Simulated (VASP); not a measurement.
# Co3W (Pm-3m) in VASP: further runs, part 2 of 2

VASP 6.6.1. Earlier steps stand in the parts before.

## (3) Single point, r2SCAN, collinear spin, ferrimagnetic start (11.66 Å³/atom)

This run uses another cell than the first one, of 11.66 Å³/atom.

Input file POSCAR:

```
Co3W
1.0
    3.5999580737      0.0000000000      0.0000000000
    0.0000000000      3.5999580737      0.0000000000
    0.0000000000      0.0000000000      3.5999580737
Co W
3 1
Direct
    0.5000000000      0.5000000000      0.0000000000
    0.5000000000      0.0000000000      0.5000000000
    0.0000000000      0.5000000000      0.5000000000
    0.0000000000      0.0000000000      0.0000000000
```

Input file INCAR.step1:

```
SYSTEM = Co3W
PREC = Accurate ; ENCUT = 520
ISMEAR = 0 ; SIGMA = 0.1
LREAL = .FALSE. ; LASPH = .TRUE.
NELM = 150 ; ISPIN = 2
MAGMOM = -0.53 -0.53 -0.53 0.2 ; LMAXMIX = 4
NBANDS = 32 ; GGA = PE
ALGO = Normal ; EDIFF = 1E-4
LWAVE = .TRUE. ; LCHARG = .FALSE.
```

Input file INCAR.step2:

```
SYSTEM = Co3W
PREC = Accurate ; ENCUT = 520
EDIFF = 1E-7 ; ISMEAR = 0
SIGMA = 0.1 ; LREAL = .FALSE.
LASPH = .TRUE. ; NELM = 150
ALGO = Normal ; ISIF = 2
LWAVE = .FALSE. ; LCHARG = .FALSE.
ISPIN = 2 ; MAGMOM = -0.53 -0.53 -0.53 0.2
LORBIT = 11 ; LMAXMIX = 4
METAGGA = R2SCAN ; LMIXTAU = .TRUE.
NBANDS = 32 ; ISTART = 1
```

Input file KPOINTS:

```
Automatic mesh
0
G
  12 12 12
  0 0 0
```

Potentials or basis: VASP PAW PBE potentials, release 64 (Co, W_sv).

The run is started by

```
cat potpaw_PBE.64/Co/POTCAR potpaw_PBE.64/W_sv/POTCAR > POTCAR
cp INCAR.step1 INCAR
mpirun -np 1 vasp_std > vasp.out
cp INCAR.step2 INCAR
mpirun -np 1 vasp_std > vasp.out
```

OUTCAR:

```text
SYSTEM = Co3W
   PREC = Accurate
   ENCUT = 520
   EDIFF = 1E-7
   ISMEAR = 0
   LREAL = .FALSE.
   LASPH = .TRUE.
   NELM = 150
   ISIF = 2
   ISPIN = 2
   LORBIT = 11
   METAGGA = R2SCAN
   ISTART = 1

 ion  position               nearest neighbor table
   1  0.500  0.500  0.000-   2 2.55   3 2.55   4 2.55   2 2.55   3 2.55   2 2.55   4 2.55   2 2.55
                             3 2.55   4 2.55   3 2.55   4 2.55
   2  0.500  0.000  0.500-   1 2.55   3 2.55   4 2.55   1 2.55   4 2.55   1 2.55   3 2.55   1 2.55
                             3 2.55   4 2.55   4 2.55   3 2.55
   3  0.000  0.500  0.500-   1 2.55   2 2.55   4 2.55   1 2.55   4 2.55   2 2.55   4 2.55   4 2.55
                             1 2.55   2 2.55   1 2.55   2 2.55
   4  0.000  0.000  0.000-   1 2.55   2 2.55   3 2.55   2 2.55   3 2.55   1 2.55   3 2.55   3 2.55
                             1 2.55   2 2.55   2 2.55   1 2.55

  LATTYP: Found a simple cubic cell.
 ALAT       =     3.5999580737

  Lattice vectors:

 A1 = (   3.5999580737,   0.0000000000,   0.0000000000)
 A2 = (   0.0000000000,   3.5999580737,   0.0000000000)
 A3 = (   0.0000000000,   0.0000000000,   3.5999580737)

Analysis of symmetry for initial positions (statically):
=====================================================================
 Subroutine PRICEL returns:
 Original cell was already a primitive cell.

 Routine SETGRP: Setting up the symmetry group for a
 simple cubic supercell.

 Subroutine GETGRP returns: Found 48 space group operations
 (whereof 48 operations were pure point group operations)
 out of a pool of 48 trial point group operations.

The static configuration has the point symmetry O_h .

Analysis of symmetry for dynamics (positions and initial velocities):
=====================================================================
 Subroutine PRICEL returns:
 Original cell was already a primitive cell.

 Routine SETGRP: Setting up the symmetry group for a
 simple cubic supercell.

 Subroutine GETGRP returns: Found 48 space group operations
 (whereof 48 operations were pure point group operations)
 out of a pool of 48 trial point group operations.

The dynamic configuration has the point symmetry O_h .

Analysis of structural, dynamic, and magnetic symmetry:
[... 172 lines left out ...]

 k-point     1 :       0.0000    0.0000    0.0000
  band No.  band energies     occupation
      1     -65.5705      1.00000
      2     -29.1055      1.00000
      3     -29.1055      1.00000
      4     -29.1055      1.00000
      5       1.0351      1.00000
      6       4.9972      1.00000
[... 829 lines left out ...]
     31      23.7972      0.00000
     32      23.8042      0.00000

 [... further k-points ...]

 spin component 2

 k-point     1 :       0.0000    0.0000    0.0000
  band No.  band energies     occupation
      1     -65.4392      1.00000
      2     -28.9301      1.00000
      3     -28.9301      1.00000
      4     -28.9301      1.00000
      5       1.2996      1.00000
      6       4.9732      1.00000
[... 829 lines left out ...]
     31      23.7281      0.00000
     32      23.7560      0.00000

 [... further k-points ...]

------------------------ aborting loop because EDIFF is reached ----------------------------------------

  FORCE on cell =-STRESS in cart. coord.  units (eV):
  Direction    XX          YY          ZZ          XY          YZ          ZX
  --------------------------------------------------------------------------------------
  -------------------------------------------------------------------------------------
  Total       -2.1982979     -2.1982979     -2.1982979     -0.0000000     -0.0000000      0.0000000
  in kB      -75.4926713    -75.4926713    -75.4926713     -0.0000000     -0.0000000      0.0000000
  external PRESSURE =     -75.4926713 kB  Pullay stress =       0.0000000 kB

 VOLUME and BASIS-vectors are now :
 -----------------------------------------------------------------------------
  energy-cutoff  :      520.00
  volume of cell :       46.65
      direct lattice vectors                 reciprocal lattice vectors
     3.599958074  0.000000000  0.000000000     0.277781013  0.000000000  0.000000000
     0.000000000  3.599958074  0.000000000     0.000000000  0.277781013  0.000000000
     0.000000000  0.000000000  3.599958074     0.000000000  0.000000000  0.277781013

 POSITION                                       TOTAL-FORCE (eV/Angst)
 -----------------------------------------------------------------------------------
      1.79998      1.79998      0.00000         0.000000      0.000000      0.000000
      1.79998      0.00000      1.79998         0.000000      0.000000      0.000000
      0.00000      1.79998      1.79998         0.000000      0.000000      0.000000
      0.00000      0.00000      0.00000         0.000000      0.000000      0.000000
 -----------------------------------------------------------------------------------
    total drift:                                0.000000      0.000000      0.000000

  FREE ENERGIE OF THE ION-ELECTRON SYSTEM (eV)
  ---------------------------------------------------
  free  energy   TOTEN  =       -90.4524848916 eV

  energy  without entropy=      -90.4457876270  energy(sigma->0) =      -90.44913626

 total charge

# of ion       s       p       d       tot
------------------------------------------
    1        0.524   0.607   7.349   8.480
    2        0.524   0.607   7.349   8.480
    3        0.524   0.607   7.349   8.480
    4        2.432   6.332   3.216  11.980
--------------------------------------------------
tot          4.004   8.154  25.262  37.421

 magnetization (x)

# of ion       s       p       d       tot
------------------------------------------
    1        0.007   0.035  -0.524  -0.482
    2        0.007   0.035  -0.524  -0.482
    3        0.007   0.035  -0.524  -0.482
    4        0.008   0.035   0.216   0.259
--------------------------------------------------
tot          0.029   0.138  -1.356  -1.188
```

Wall time 6.9 min (1 thread of Intel Xeon 6975P-C (Granite Rapids), shared host); peak memory 0.32 GiB.

Results:

- Free energy: -90.4525 eV
- Pressure: -7.5 GPa
- Net moment: -1.05 μB per cell
- Site moments: Co -0.48; W +0.26 μB
- Valence electrons inside the program's atomic spheres: Co 8.48; W 11.98

Caveat: the cell stands under tension; the PAW data sets were made with another functional, which shifts forces and pressure a little; spin-orbit coupling is left out, which moves the levels of the heavy elements.

## (4) Single point, r2SCAN, collinear spin, ferrimagnetic start (12.00 Å³/atom)

This run uses another cell than the first one, of 12.00 Å³/atom.

Input file POSCAR:

```
Co3W
1.0
    3.6345751787      0.0000000000      0.0000000000
    0.0000000000      3.6345751787      0.0000000000
    0.0000000000      0.0000000000      3.6345751787
Co W
3 1
Direct
    0.5000000000      0.5000000000      0.0000000000
    0.5000000000      0.0000000000      0.5000000000
    0.0000000000      0.5000000000      0.5000000000
    0.0000000000      0.0000000000      0.0000000000
```

Input file INCAR.step1:

```
PREC = Accurate
ENCUT = 520
ISMEAR = 0
SIGMA = 0.1
LREAL = False
LASPH = True
NELM = 150
ISPIN = 2
MAGMOM = -0.53 -0.53 -0.53 0.2
LMAXMIX = 4
NBANDS = 32
GGA = PE
ALGO = Normal
EDIFF = 1E-4
LWAVE = True
LCHARG = False
```

Input file INCAR.step2:

```
PREC = Accurate
ENCUT = 520
EDIFF = 1E-6
ISMEAR = 0
SIGMA = 0.1
LREAL = False
LASPH = True
NELM = 150
ALGO = Normal
ISIF = 2
LWAVE = False
LCHARG = True
ISPIN = 2
MAGMOM = -0.53 -0.53 -0.53 0.2
LORBIT = 11
LMAXMIX = 4
METAGGA = R2SCAN
LMIXTAU = True
LELF = True
LVHAR = True
NBANDS = 32
ISTART = 1
```

Input file KPOINTS:

```
Automatic mesh
0
Gamma
  12 12 12
```

The run is started by

```
cat potpaw_PBE.64/Co/POTCAR potpaw_PBE.64/W_sv/POTCAR > POTCAR
cp INCAR.step1 INCAR
mpirun -np 1 vasp_std > vasp.out
cp INCAR.step2 INCAR
mpirun -np 1 vasp_std > vasp.out
```

Wall time 13 min (1 thread of Intel Xeon 8259CL, shared host); peak memory 0.33 GiB.

The run converged. Its results:

```yaml
Free_energy: -90.3588 eV
Pressure: -14.4 GPa
Net_moment: -1.09 μB per cell
Site_moments: Co -0.51; W +0.28 μB
Valence_electrons_inside_the_program's_atomic_spheres: Co 8.42; W 11.92
```

Levels at points of the mesh, in eV from the Fermi level:
Spin up:
| k point | band 16 | band 17 | band 18 | band 19 | band 20 | band 21 | band 22 | band 23 | band 24 | band 25 |
| --- | --- | --- | --- | --- | --- | --- | --- | --- | --- | --- |
| (0.00, 0.00, 0.00) | -0.63 | 0.14 | 0.91 | 0.91 | 0.91 | 1.75 | 1.75 | 2.33 | 2.33 | 2.33 |
| (0.50, 0.00, 0.00) | -1.36 | -0.97 | -0.73 | -0.73 | -0.39 | 0.19 | 0.19 | 0.91 | 0.99 | 1.05 |
| (0.50, 0.50, 0.00) | -2.31 | -1.30 | -1.30 | -1.19 | -0.93 | -0.12 | 0.77 | 0.77 | 0.87 | 1.87 |
| (0.50, 0.50, 0.50) | -1.76 | -0.73 | -0.31 | -0.31 | -0.31 | 0.52 | 0.52 | 0.52 | 1.64 | 1.64 |
Spin down:
```tsv
k point	band 17	band 18	band 19	band 20	band 21	band 22	band 23	band 24	band 25	band 26
(0.00, 0.00, 0.00)	-0.52	-0.48	-0.48	-0.48	1.53	1.53	2.59	2.59	2.59	2.85
(0.50, 0.00, 0.00)	-1.60	-1.47	-1.41	-0.74	-0.48	-0.39	-0.39	0.72	1.20	2.70
(0.50, 0.50, 0.00)	-1.77	-1.56	-1.56	-1.43	-1.42	0.22	0.22	1.10	1.11	1.11
(0.50, 0.50, 0.50)	-0.60	-0.60	-0.60	-0.56	-0.06	-0.06	-0.06	1.01	1.01	1.01
```

Caveat: the cell stands under tension; the PAW data sets were made with another functional, which shifts forces and pressure a little; spin-orbit coupling is left out, which moves the levels of the heavy elements.

## (5) Summary

```tsv
cell	cutoff (eV)	gap on the mesh (eV)	pressure (GPa)	moment (μB)
a = 3.680 Å, 4 atoms	660	none	-21.9	1.15
a = 3.600 Å, 4 atoms	520	none	-7.5	1.05
a = 3.635 Å, 4 atoms	520	none	-14.4	1.09
```

Alike in all rows: task single point; level r2SCAN; potentials or basis VASP PAW PBE potentials, release 64 (Co, W_sv); spin collinear, ferrimagnetic start; k mesh 12 × 12 × 12; smearing gaussian 0.1 eV.

Caveats: the cell stands under tension; the PAW data sets were made with another functional, which shifts forces and pressure a little; spin-orbit coupling is left out, which moves the levels of the heavy elements.

Absolute energies hang on the potentials; compare differences alone.
